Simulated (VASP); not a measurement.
# Si (P6/mmm) in VASP: notebook, part 2 of 2

VASP 6.6.1. The steps go on from the part before.

## (4) Relaxation of shape and atoms at fixed volume, PBE (volume scaled by 0.88)

Contents of INCAR:

```
PREC = Accurate ; ENCUT = 500
EDIFF = 1E-7 ; ISMEAR = 0
SIGMA = 0.1 ; LREAL = F
LASPH = T ; NELM = 120
ALGO = Normal ; ISIF = 4
LWAVE = F ; LCHARG = F
GGA = PE ; IBRION = 2
NSW = 50 ; EDIFFG = -0.01
GGA_COMPAT = F ; NELMIN = 4
```

Contents of KPOINTS:

```
Automatic mesh
0
Gamma
  18 18 16
```

Contents of POSCAR:

```
Si
1.0
    2.5259967788      0.0000000000      0.0000000000
   -1.2629983894      2.1875773804      0.0000000000
    0.0000000000      0.0000000000      2.4039381737
Si
1
Direct
    0.0000000000      0.0000000000      0.0000000000
```

Potentials or basis: VASP PAW PBE potentials, release 64 (Si).

Launch:

```console
$ cat potpaw_PBE.64/Si/POTCAR > POTCAR
$ mpirun -np 1 vasp_std > vasp.out
```

OUTCAR:

```text
PREC = Accurate
   ENCUT = 500
   EDIFF = 1E-7
   ISMEAR = 0
   LREAL = F
   LASPH = T
   NELM = 120
   ISIF = 4
   GGA = PE
   IBRION = 2
   NSW = 50
   EDIFFG = -0.01
   NELMIN = 4

 ion  position               nearest neighbor table
   1  0.000  0.000  0.000-

  LATTYP: Found a hexagonal cell.
 ALAT       =     2.5259967788
 C/A-ratio  =     0.9516790337

  Lattice vectors:

 A1 = (   2.5259967788,   0.0000000000,   0.0000000000)
 A2 = (  -1.2629983894,   2.1875773804,   0.0000000000)
 A3 = (   0.0000000000,   0.0000000000,   2.4039381737)

Analysis of symmetry for initial positions (statically):
=====================================================================
[... 245 lines left out ...]
  ext. energy  EPLUGINS =         0.00000000
  ---------------------------------------------------
  free energy    TOTEN  =        -5.02650768 eV

  energy without entropy =       -5.02472232  energy(sigma->0) =       -5.02561500

 E-fermi :  11.0682     XC(G=0): -11.4747

 val. band max:       11.0131419171   @ k =   0.3889   0.2222   0.4375
 cond. band min:      11.0792896021   @ k =   0.3889   0.2222   0.3125
 fundamental gap:      0.0661476850
 Fermi energy:        11.0682190130

 k-point     1 :       0.0000    0.0000    0.0000
  band No.  band energies     occupation
      1      -4.0328      2.00000
      2      18.4538      0.00000
      3      19.3312      0.00000
      4      22.8046      0.00000
      5      22.8046      0.00000
      6      23.8581      0.00000
[... 199 lines left out ...]
 k-point    24 :       0.3889    0.1111    0.0000
  band No.  band energies     occupation
      1       2.1317      2.00000
      2       5.3765      2.00000
      3      13.1615      0.00000
      4      21.7096      0.00000
      5      24.4278      0.00000
      6      27.5880      0.00000

 [... further k-points ...]
[... 5 lines left out ...]
  --------------------------------------------------------------------------------------
  -------------------------------------------------------------------------------------
  Total        1.4974516      1.4974516      1.4980202      0.0000000      0.0000000      0.0000000
  in kB      180.6108624    180.6108624    180.6794461      0.0000000      0.0000000      0.0000000
  external PRESSURE =     180.6337236 kB  Pullay stress =       0.0000000 kB
[... 16 lines left out ...]
  FREE ENERGIE OF THE ION-ELECTRON SYSTEM (eV)
  ---------------------------------------------------
  free  energy   TOTEN  =        -5.0265076836 eV

  energy  without entropy=       -5.0247223184  energy(sigma->0) =       -5.02561500

 reached required accuracy - stopping structural energy minimisation
```

OSZICAR:

```text
N       E                     dE             d eps       ncg     rms          rms(c)
DAV:   1    -0.149703471076E+01   -0.14970E+01   -0.17953E+03  4314   0.493E+02
DAV:   2    -0.500351707801E+01   -0.35065E+01   -0.32704E+01  5502   0.425E+01
DAV:   3    -0.503614824555E+01   -0.32631E-01   -0.32308E-01  4974   0.437E+00
[... 15 lines left out ...]
   2 F= -.50264811E+01 E0= -.50256088E+01  d E =-.111201E-04
       N       E                     dE             d eps       ncg     rms          rms(c)
DAV:   1    -0.502652760783E+01   -0.46488E-04   -0.99259E-04  4902   0.181E-01    0.216E-02
DAV:   2    -0.502651330517E+01    0.14303E-04   -0.26356E-05  4656   0.398E-02    0.110E-02
DAV:   3    -0.502650762494E+01    0.56802E-05   -0.16589E-05  4884   0.228E-02    0.884E-04
DAV:   4    -0.502650768360E+01   -0.58659E-07   -0.58325E-07  4302   0.706E-03
   3 F= -.50265077E+01 E0= -.50256150E+01  d E =-.376793E-04
```

CONTCAR:

```text
Si
   1.00000000000000
     2.5245460980394880    0.0000000000000000    0.0000000000000000
    -1.2622730490197440    2.1863210540149089   -0.0000000000000000
     0.0000000000000000   -0.0000000000000000    2.4067017190514499
  Si
     1
Direct
     0.0000000000000000    0.0000000000000000    0.0000000000000000

  0.00000000E+00  0.00000000E+00  0.00000000E+00
```

Wall time 40 s (1 thread of Intel Xeon 8259CL, shared host); peak memory 0.13 GiB.

Results:

| Item | Value |
| --- | --- |
| Free energy | -5.0265 eV |
| Energy gained by relaxing | 0.0 meV/atom |
| Ionic steps | 3 |
| Pressure after relaxing | 18.1 GPa |
| Band gap on the k mesh | zero (band 2 reaches 18.45 eV, above the bottom of band 3 at 5.97 eV) |

Final structure:
```xyz
1
Lattice="2.5245 0.0000 0.0000 -1.2623 2.1863 0.0000 0.0000 0.0000 2.4067" Properties=species:S:1:pos:R:3 pbc="T T T"
Si    0.0000    0.0000    0.0000
```

## (5) Relaxation of shape and atoms at fixed volume, PBE (volume scaled by 0.91)

Contents of INCAR:

```
SYSTEM = Si
PREC = Accurate ; ENCUT = 500
EDIFF = 1E-7 ; ISMEAR = 0
SIGMA = 0.1 ; LREAL = .FALSE.
LASPH = .TRUE. ; NELM = 120
ALGO = Normal ; ISIF = 4
LWAVE = .FALSE. ; LCHARG = .FALSE.
GGA = PE ; IBRION = 2
NSW = 50 ; EDIFFG = -0.01
GGA_COMPAT = .FALSE. ; NELMIN = 4
```

Contents of KPOINTS:

```
regular mesh
0
G
  18 18 16
  0 0 0
```

Contents of POSCAR:

```
Si
1.0
    2.5559795203      0.0000000000      0.0000000000
   -1.2779897601      2.2135431961      0.0000000000
    0.0000000000      0.0000000000      2.4279115407
Si
1
Direct
    0.0000000000      0.0000000000      0.0000000000
```

Launch:

```console
$ cat potpaw_PBE.64/Si/POTCAR > POTCAR
$ mpirun -np 1 vasp_std > vasp.out
```

Run time: 36 s. Hardware: 1 thread of Intel Xeon 8259CL, shared host; peak memory 0.13 GiB.

It converged, with:

| Property | Result |
| --- | --- |
| Free energy | -5.0692 eV |
| Energy gained by relaxing | 0.0 meV/atom |
| Ionic steps | 3 |
| Pressure after relaxing | 12.3 GPa |
| Band gap on the k mesh | zero (band 2 reaches 17.99 eV, above the bottom of band 3 at 5.67 eV) |

Final structure:
```
CELL_PARAMETERS angstrom
2.55441 0.00000 0.00000
-1.27720 2.21218 0.00000
0.00000 0.00000 2.43090
ATOMIC_POSITIONS crystal
Si 0.00000 0.00000 0.00000
```

Levels at points of the mesh, in eV from the Fermi level:
| k point | band 1 | band 2 | band 3 | band 4 | band 5 |
| --- | --- | --- | --- | --- | --- |
| (0.00, 0.00, 0.00) | -14.78 | 7.39 | 8.08 | 11.30 | 11.30 |
| (0.50, 0.00, 0.00) | -7.76 | -7.27 | 5.59 | 6.62 | 13.48 |
| (0.00, 0.00, 0.50) | -9.69 | -7.73 | 15.16 | 15.16 | 15.42 |
| (0.50, 0.00, 0.50) | -3.26 | -2.19 | -1.78 | 1.14 | 9.45 |

## (6) Relaxation of shape and atoms at fixed volume, PBE (volume scaled by 0.94)

Contents of INCAR:

```
SYSTEM = Si
PREC     = Accurate       ! precision mode
ENCUT    = 500            ! plane-wave cutoff, eV
EDIFF    = 1E-7           ! SCF threshold, eV
ISMEAR   = 0              ! smearing method
SIGMA    = 0.1            ! smearing width, eV
LREAL    = .False.        ! projectors in reciprocal space
LASPH    = .True.         ! aspherical terms in the spheres
NELM     = 120            ! most SCF steps
ALGO     = Normal         ! electronic algorithm
ISIF     = 4              ! what is computed and relaxed
LWAVE    = .False.        ! write WAVECAR
LCHARG   = .False.        ! write CHGCAR
GGA      = PE             ! functional
IBRION   = 2              ! ionic algorithm
NSW      = 50             ! ionic steps
EDIFFG   = -0.01          ! ionic threshold
GGA_COMPAT= .False.      
NELMIN   = 4
```

Contents of KPOINTS:

```
regular mesh
0
Gamma
  18 18 16
  0 0 0
```

Contents of POSCAR:

```
Si
1.0
    2.5856973707      0.0000000000      0.0000000000
   -1.2928486853      2.2392796095      0.0000000000
    0.0000000000      0.0000000000      2.4506352301
Si
1
Direct
    0.0000000000      0.0000000000      0.0000000000
```

Potentials or basis: VASP PAW PBE potentials, release 64 (Si).

Launch:

```console
$ cat potpaw_PBE.64/Si/POTCAR > POTCAR
$ mpirun -np 1 vasp_std > vasp.out
```

Wall time 33 s (1 thread of Intel Xeon 8259CL, shared host); peak memory 0.13 GiB.

The run converged. Its results:

* Free energy: -5.0970 eV
* Energy gained by relaxing: 0.0 meV/atom
* Ionic steps: 2
* Pressure after relaxing: 7.4 GPa
* Band gap on the k mesh: zero (band 2 reaches 17.55 eV, above the bottom of band 3 at 5.40 eV)

Final structure:
```xyz
1
Lattice="2.5836 0.0000 0.0000 -1.2918 2.2375 0.0000 0.0000 0.0000 2.4546" Properties=species:S:1:pos:R:3 pbc="T T T"
Si    0.0000    0.0000    0.0000
```

Levels at points of the mesh, in eV from the Fermi level:
```
           k point  band 1  band 2  band 3  band 4  band 5  band 6
(0.00, 0.00, 0.00)  -14.48    7.38    7.91   10.89   10.89   12.47
(0.50, 0.00, 0.00)   -7.69   -7.06    5.40    6.58   13.07   15.07
(0.00, 0.00, 0.50)   -9.54   -7.50   14.59   14.59   15.21   15.21
(0.50, 0.00, 0.50)   -3.16   -2.15   -1.88    1.28    9.13   12.65
```

## (7) Overview

```tsv
task	cell	gap on the mesh (eV)	pressure (GPa)
single point	a = 2.699, b = 2.699, c = 2.537 Å, angles 90.0, 90.0, 120.0°, 1 atom	none	-5.4
single point	a = 2.734, b = 2.734, c = 2.564 Å, angles 90.0, 90.0, 120.0°, 1 atom	none	-8.0
relaxation of shape and atoms at fixed volume	relaxed from a = 2.526, b = 2.526, c = 2.404 Å, angles 90.0, 90.0, 120.0°, 1 atom	none	18.1
relaxation of shape and atoms at fixed volume	relaxed from a = 2.556, b = 2.556, c = 2.428 Å, angles 90.0, 90.0, 120.0°, 1 atom	none	12.3
relaxation of shape and atoms at fixed volume	relaxed from a = 2.586, b = 2.586, c = 2.451 Å, angles 90.0, 90.0, 120.0°, 1 atom	none	7.4
```

Alike in all rows: level PBE; potentials or basis VASP PAW PBE potentials, release 64 (Si); no spin polarisation; k mesh 18 × 18 × 16; cutoff (eV) 500; smearing gaussian 0.1 eV.

Total energies depend on the potentials used, so only differences within one code and one set of settings carry meaning.
